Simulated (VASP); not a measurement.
# Lu3Al (Pm-3m) in VASP: notebook

Lu3Al is run at these levels: PBEsol; tasks: single point, relaxation of cell and atoms.

Program: VASP 6.6.1. These are calculated values, not measurements. Logs are shortened: lines on timing, memory, paths and dates and some standing lists are left out, and cuts for length are marked.

**1. The cell of the first run**

Symmetry: Pm-3m, No. 221, cubic system. Conventional cell: a = 4.564 Å, b = 4.564 Å, c = 4.564 Å, α = 90.00°, β = 90.00°, γ = 90.00°. Within 4.2 Å of Lu (site symmetry 4/mmm) lie 8 Lu at 3.23 Å and 4 Al at 3.23 Å. Within 4.2 Å of Al (site symmetry m-3m) lie 12 Lu at 3.23 Å.

**2. Single point, PBEsol**

File INCAR:

```
SYSTEM = Lu3Al
  PREC = Accurate
  ENCUT = 520
  EDIFF = 1E-6
  ISMEAR = -1
  SIGMA = 0.05
  LREAL = .FALSE.
  LASPH = .TRUE.
  NELM = 60
  ALGO = Normal
  ISIF = 2
  LWAVE = .FALSE.
  LCHARG = .TRUE.
  GGA = PS
  LELF = .TRUE.
  LVHAR = .TRUE.
  NBANDS = 47
```

File KPOINTS:

```
regular mesh
0
G
  9 9 9
  0 0 0
```

File POSCAR:

```
Lu3Al
1.0
    4.5636921492      0.0000000000      0.0000000000
    0.0000000000      4.5636921492      0.0000000000
    0.0000000000      0.0000000000      4.5636921492
Lu Al
3 1
Direct
    0.0000000000      0.5000000000      0.5000000000
    0.5000000000      0.0000000000      0.5000000000
    0.5000000000      0.5000000000      0.0000000000
    0.0000000000      0.0000000000      0.0000000000
```

Potentials or basis: VASP PAW PBE potentials, release 64 (Lu, Al).

Command:

```
$ cat potpaw_PBE.64/Lu/POTCAR potpaw_PBE.64/Al/POTCAR > POTCAR
$ mpirun -np 1 vasp_std > vasp.out
```

OUTCAR:

```text
SYSTEM = Lu3Al
   PREC = Accurate
   ENCUT = 520
   EDIFF = 1E-6
   ISMEAR = -1
   LREAL = .FALSE.
   LASPH = .TRUE.
   NELM = 60
   ISIF = 2
   GGA = PS

 ion  position               nearest neighbor table
   1  0.000  0.500  0.500-   2 3.23   3 3.23   4 3.23   3 3.23   4 3.23   2 3.23   4 3.23   4 3.23
                             2 3.23   3 3.23   3 3.23   2 3.23
   2  0.500  0.000  0.500-   1 3.23   3 3.23   4 3.23   3 3.23   4 3.23   1 3.23   3 3.23   3 3.23
                             1 3.23   4 3.23   4 3.23   1 3.23
   3  0.500  0.500  0.000-   1 3.23   2 3.23   4 3.23   1 3.23   2 3.23   2 3.23   4 3.23   2 3.23
                             1 3.23   4 3.23   1 3.23   4 3.23
   4  0.000  0.000  0.000-   1 3.23   2 3.23   3 3.23   1 3.23   2 3.23   1 3.23   3 3.23   1 3.23
                             2 3.23   3 3.23   2 3.23   3 3.23

  LATTYP: Found a simple cubic cell.
 ALAT       =     4.5636921492

  Lattice vectors:

 A1 = (   4.5636921492,   0.0000000000,   0.0000000000)
 A2 = (   0.0000000000,   4.5636921492,   0.0000000000)
 A3 = (   0.0000000000,   0.0000000000,   4.5636921492)

Analysis of symmetry for initial positions (statically):
=====================================================================
 Subroutine PRICEL returns:
 Original cell was already a primitive cell.

 Routine SETGRP: Setting up the symmetry group for a
 simple cubic supercell.

 Subroutine GETGRP returns: Found 48 space group operations
 (whereof 48 operations were pure point group operations)
 out of a pool of 48 trial point group operations.

The static configuration has the point symmetry O_h .

Analysis of symmetry for dynamics (positions and initial velocities):
=====================================================================
 Subroutine PRICEL returns:
 Original cell was already a primitive cell.

 Routine SETGRP: Setting up the symmetry group for a
 simple cubic supercell.

 Subroutine GETGRP returns: Found 48 space group operations
 (whereof 48 operations were pure point group operations)
 out of a pool of 48 trial point group operations.

The dynamic configuration has the point symmetry O_h .

 Subroutine INISYM returns: Found 48 space group operations
 (whereof 48 operations are pure point group operations),
 and found     1 'primitive' translations

----------------------------------------------------------------------------------------

                                     Primitive cell

  volume of cell :      95.0493

  direct lattice vectors                    reciprocal lattice vectors
     4.563692149  0.000000000  0.000000000     0.219120827  0.000000000  0.000000000
     0.000000000  4.563692149  0.000000000     0.000000000  0.219120827  0.000000000
     0.000000000  0.000000000  4.563692149     0.000000000  0.000000000  0.219120827

  length of vectors
     4.563692149  4.563692149  4.563692149     0.219120827  0.219120827  0.219120827

  position of ions in fractional coordinates (direct lattice)
     0.000000000  0.500000000  0.500000000
     0.500000000  0.000000000  0.500000000
     0.500000000  0.500000000  0.000000000
     0.000000000  0.000000000  0.000000000

  ion indices of the primitive-cell ions
   primitive index   ion index
                 1           1
                 2           2
                 3           3
                 4           4

----------------------------------------------------------------------------------------

 KPOINTS: regular mesh

Automatic generation of k-mesh.
 Grid dimensions read from file:
 generate k-points for:    9    9    9

 Generating k-lattice:

  Cartesian coordinates                     Fractional coordinates (reciprocal lattice)
     0.024346759  0.000000000  0.000000000     0.111111111  0.000000000  0.000000000
     0.000000000  0.024346759  0.000000000     0.000000000  0.111111111  0.000000000
     0.000000000  0.000000000  0.024346759     0.000000000  0.000000000  0.111111111

  Length of vectors
     0.024346759  0.024346759  0.024346759

  Shift w.r.t. Gamma in fractional coordinates (k-lattice)
     0.000000000  0.000000000  0.000000000

 Subroutine IBZKPT returns following result:
 ===========================================

 Found     35 irreducible k-points:

 Following reciprocal coordinates:
            Coordinates               Weight
  0.000000  0.000000  0.000000      1.000000
  0.111111  0.000000  0.000000      6.000000
  0.222222  0.000000  0.000000      6.000000
  0.333333  0.000000  0.000000      6.000000
  0.444444  0.000000  0.000000      6.000000
  0.111111  0.111111  0.000000     12.000000
[... 16 lines left out ...]
  0.333333  0.333333  0.111111     24.000000
  0.444444  0.333333  0.111111     48.000000
 [... further k-points ...]
   k-points           NKPTS =     35   k-points in BZ     NKDIM =     35   number of bands    NBANDS=     47
   number of dos      NEDOS =    301   number of ions     NIONS =      4
   total plane-waves  NPLWV =  46656
   dimension x,y,z NGX =    36 NGY =   36 NGZ =   36
   dimension x,y,z NGXF=    72 NGYF=   72 NGZF=   72
   ions per type =               3   1
   NGX,Y,Z   is equivalent  to a cutoff of  13.11, 13.11, 13.11 a.u.
   NGXF,Y,Z  is equivalent  to a cutoff of  26.23, 26.23, 26.23 a.u.
 SYSTEM =  Lu3Al
   PREC   = accura    normal or accurate (medium, high low for compatibility)
   ISTART =      0    job   : 0-new  1-cont  2-samecut
   ICHARG =      2    charge: 1-file 2-atom 10-const
   ISPIN  =      1    spin polarized calculation?
   LNONCOLLINEAR =      F non collinear calculations
   LSORBIT =      F    spin-orbit coupling
   LASPH  =      T    aspherical Exc in radial PAW
   ENCUT  =  520.0 eV  38.22 Ry    6.18 a.u.   8.49  8.49  8.49*2*pi/ulx,y,z
   NELM   =     60;   NELMIN=  2; NELMDL= -5     # of ELM steps
   EDIFF  = 0.1E-05   stopping-criterion for ELM
   LREAL  =      F    real-space projection
   EDIFFG = 0.1E-04   stopping-criterion for IOM
   NSW    =      0    number of steps for IOM
   IBRION =     -1    ionic relax: 0-MD 1-quasi-New 2-CG
   NFREE  =      0    steps in history (QN), initial steepest desc. (CG)
   ISIF   =      2    stress and relaxation
   ISYM   =      2    0-nonsym 1-usesym 2-fastsym
   POTIM  = 0.5000    time-step for ionic-motion
   TEBEG  =    0.0;   TEEND  =   0.0 temperature during run
   PSTRESS=    0.0 pullay stress
   NELECT =      78.0000    total number of electrons
   NUPDOWN=      -1.0000    fix difference up-down
   EMIN   =  10.00;   EMAX   =-10.00  energy-range for DOS
   EFERMI =   0.00;   METHOD = LEGACY
   ISMEAR =    -1;   SIGMA  =   0.05  broadening in eV -4-tet -1-fermi 0-gaus
   EFERMI_NEDOS =   21; number of points for ismear=-14 and -15
   IALGO  =     38    algorithm
   IMIX   =      4    mixing-type and parameters
     AMIX     =   0.40;   BMIX     =  1.00
     AMIX_MAG =   1.60;   BMIX_MAG =  1.00
  volume/ion in A,a.u.               =      23.76       160.36
  Fermi-wavevector in a.u.,A,eV,Ry     =   1.532698  2.896380 31.962320  2.349164
  Thomas-Fermi vector in A             =   2.639868
   LORBIT       =      0    0 simple, 1 ext, 2 COOP (PROOUT), +10 PAW based schemes
   GGA     = PS    functional components
   LHFCALC =     F    Hartree Fock is set to
   AEXX    =    0.0000 exact exchange contribution
   IVDW    =     0    specifies the selected vdW correction
   LEPSILON=     F    determine dielectric tensor
   LRPA    =     F    only Hartree local field effects (RPA)
 non-spin polarized calculation
  energy-cutoff  :      520.00
  volume of cell :       95.05
 maximum number of plane-waves:      2575
 NGX is ok and might be reduce to    36
   NGX = 17   NGY = 17   NGZ = 17

 number of electron      78.0000032 magnetization

 Free energy of the ion-electron system (eV)
  ---------------------------------------------------
  ext. energy  EPLUGINS =         0.00000000
  ---------------------------------------------------
  free energy    TOTEN  =       -19.78373861 eV

  energy without entropy =      -19.75858888  energy(sigma->0) =      -19.77116375

 E-fermi :   3.3130     XC(G=0): -11.1260

 val. band max:        3.3106277318   @ k =   0.2222   0.2222   0.2222
 cond. band min:       3.3672020148   @ k =   0.3333   0.1111   0.0000
 fundamental gap:      0.0565742830
 Fermi energy:         3.3129875988

 k-point     1 :       0.0000    0.0000    0.0000
  band No.  band energies     occupation
      1     -52.7158      2.00000
      2     -52.6421      2.00000
      3     -52.6421      2.00000
      4     -23.7041      2.00000
      5     -23.7041      2.00000
      6     -23.7041      2.00000
[... 39 lines left out ...]
     46       7.0102      0.00000
     47       8.2587      0.00000

 k-point     2 :       0.1111    0.0000    0.0000
  band No.  band energies     occupation
      1     -52.7139      2.00000
      2     -52.6440      2.00000
      3     -52.6421      2.00000
      4     -23.6935      2.00000
      5     -23.6935      2.00000
      6     -23.6878      2.00000
[... 39 lines left out ...]
     46       7.1578      0.00000
     47       8.3120      0.00000

 k-point     3 :       0.2222    0.0000    0.0000
  band No.  band energies     occupation
      1     -52.7083      2.00000
      2     -52.6496      2.00000
      3     -52.6420      2.00000
      4     -23.6641      2.00000
      5     -23.6641      2.00000
      6     -23.6399      2.00000
[... 39 lines left out ...]
     46       7.4136      0.00000
     47       7.5572      0.00000

 k-point     4 :       0.3333    0.0000    0.0000
  band No.  band energies     occupation
      1     -52.7002      2.00000
      2     -52.6576      2.00000
      3     -52.6420      2.00000
      4     -23.6249      2.00000
      5     -23.6249      2.00000
      6     -23.5642      2.00000
[... 939 lines left out ...]
     46       7.2292      0.00000
     47       7.5045      0.00000

 k-point    23 :       0.3333    0.3333    0.1111
  band No.  band energies     occupation
      1     -52.6862      2.00000
      2     -52.6604      2.00000
      3     -52.6529      2.00000
      4     -23.7250      2.00000
      5     -23.5482      2.00000
      6     -23.4692      2.00000
[... 39 lines left out ...]
     46       6.9049      0.00000
     47       7.3575      0.00000

 k-point    24 :       0.4444    0.3333    0.1111
  band No.  band energies     occupation
      1     -52.6795      2.00000
      2     -52.6652      2.00000
      3     -52.6548      2.00000
      4     -23.7216      2.00000
      5     -23.5837      2.00000
      6     -23.4517      2.00000
[... 39 lines left out ...]
     46       7.0009      0.00000
     47       7.0864      0.00000

 [... further k-points ...]

------------------------ aborting loop because EDIFF is reached ----------------------------------------

  FORCE on cell =-STRESS in cart. coord.  units (eV):
  Direction    XX          YY          ZZ          XY          YZ          ZX
  --------------------------------------------------------------------------------------
  -------------------------------------------------------------------------------------
  Total        0.1366120      0.1366120      0.1366120      0.0000000     -0.0000000      0.0000000
  in kB        2.3027697      2.3027697      2.3027697      0.0000000     -0.0000000      0.0000000
  external PRESSURE =       2.3027697 kB  Pullay stress =       0.0000000 kB

 VOLUME and BASIS-vectors are now :
 -----------------------------------------------------------------------------
  energy-cutoff  :      520.00
  volume of cell :       95.05
      direct lattice vectors                 reciprocal lattice vectors
     4.563692149  0.000000000  0.000000000     0.219120827  0.000000000  0.000000000
     0.000000000  4.563692149  0.000000000     0.000000000  0.219120827  0.000000000
     0.000000000  0.000000000  4.563692149     0.000000000  0.000000000  0.219120827

 POSITION                                       TOTAL-FORCE (eV/Angst)
 -----------------------------------------------------------------------------------
      0.00000      2.28185      2.28185         0.000000      0.000000      0.000000
      2.28185      0.00000      2.28185         0.000000      0.000000      0.000000
      2.28185      2.28185      0.00000         0.000000      0.000000      0.000000
      0.00000      0.00000      0.00000         0.000000      0.000000      0.000000
 -----------------------------------------------------------------------------------
    total drift:                                0.000000      0.000000      0.000000

  FREE ENERGIE OF THE ION-ELECTRON SYSTEM (eV)
  ---------------------------------------------------
  free  energy   TOTEN  =       -19.7837386108 eV

  energy  without entropy=      -19.7585888822  energy(sigma->0) =      -19.77116375
```

It took 4.2 min on 1 thread of Oxide Virtual Turin-like, shared host; peak memory 0.25 GiB.

Results:

| Quantity | Value |
| --- | --- |
| Free energy | -19.7837 eV |
| Pressure | 0.2 GPa |
| Band gap on the k mesh | zero (bands 39 and 40 overlap by 1.06 eV) |

Caveat: the PAW data sets were made with another functional, which shifts forces and pressure a little; spin-orbit coupling is left out, which moves the levels of the heavy elements.

**3. Relaxation of cell and atoms, PBEsol**

This run uses another cell than the first one, of 24.76 Å³/atom.

File INCAR:

```
SYSTEM = Lu3Al
PREC = Accurate
ENCUT = 600
EDIFF = 1E-7
ISMEAR = -1
SIGMA = 0.05
LREAL = .False.
LASPH = .True.
NELM = 100
ALGO = Normal
ISIF = 3
LWAVE = .False.
LCHARG = .False.
GGA = PS
IBRION = 2
NSW = 80
EDIFFG = -0.02
```

File KPOINTS:

```
regular mesh
0
Gamma
  9 9 9
  0 0 0
```

File POSCAR:

```
Lu3Al
1.0
    4.6265500000      0.0000000000      0.0000000000
    0.0000000000      4.6265500000      0.0000000000
    0.0000000000      0.0000000000      4.6265500000
Lu Al
3 1
Direct
    0.0000000000      0.5000000000      0.5000000000
    0.5000000000      0.0000000000      0.5000000000
    0.5000000000      0.5000000000      0.0000000000
    0.0000000000      0.0000000000      0.0000000000
```

Potentials or basis: VASP PAW PBE potentials, release 64 (Lu, Al).

Command:

```
$ cat potpaw_PBE.64/Lu/POTCAR potpaw_PBE.64/Al/POTCAR > POTCAR
$ mpirun -np 1 vasp_std > vasp.out
```

It took 12 min on 1 thread of Oxide Virtual Turin-like, shared host; peak memory 0.32 GiB.

Results (log left out):

```yaml
Free_energy: -19.7867 eV
Relaxed_volume: 23.87 Å³/atom
Relaxed_cell: a = 4.570 Å, b = 4.570 Å, c = 4.570 Å, α = 90.00°, β = 90.00°, γ = 90.00°
Space_group_after_relaxing_to_0.1_Å: Pm-3m (No. 221)
Energy_gained_by_relaxing: 5.9 meV/atom
Ionic_steps: 3
Pressure_after_relaxing: 0.1 GPa
Band_gap_on_the_k_mesh: zero (bands 39 and 40 overlap by 1.06 eV)
```

Step by step:
| step | energy change (eV) | largest force (eV/Å) | pressure (GPa) | volume (Å³) |
| --- | --- | --- | --- | --- |
| 1 | 0.0000 | 0.0000 | -2.04 | 99.03 |
| 2 | -0.0218 | 0.0000 | 0.57 | 94.58 |
| 3 | -0.0234 | 0.0000 | 0.06 | 95.46 |

Final structure:
```yaml
crystal:
  lattice:
    - [4.57032, 0.00000, 0.00000]
    - [0.00000, 4.57032, 0.00000]
    - [0.00000, 0.00000, 4.57032]
  atoms:
    - { symbol: Lu, position: [0.00000, 0.50000, 0.50000] }
    - { symbol: Lu, position: [0.50000, 0.00000, 0.50000] }
    - { symbol: Lu, position: [0.50000, 0.50000, 0.00000] }
    - { symbol: Al, position: [0.00000, 0.00000, 0.00000] }
```

Levels at points of the mesh, in eV from the Fermi level:
```csv
k point,band 36,band 37,band 38,band 39,band 40,band 41,band 42,band 43
"(0.00, 0.00, 0.00)",-1.40,-1.40,-0.52,-0.52,-0.52,0.83,0.83,0.83
```

Caveat: the PAW data sets were made with another functional, which shifts forces and pressure a little; spin-orbit coupling is left out, which moves the levels of the heavy elements.

The gap in the log of VASP goes by the Fermi energy; the results here count the filled bands.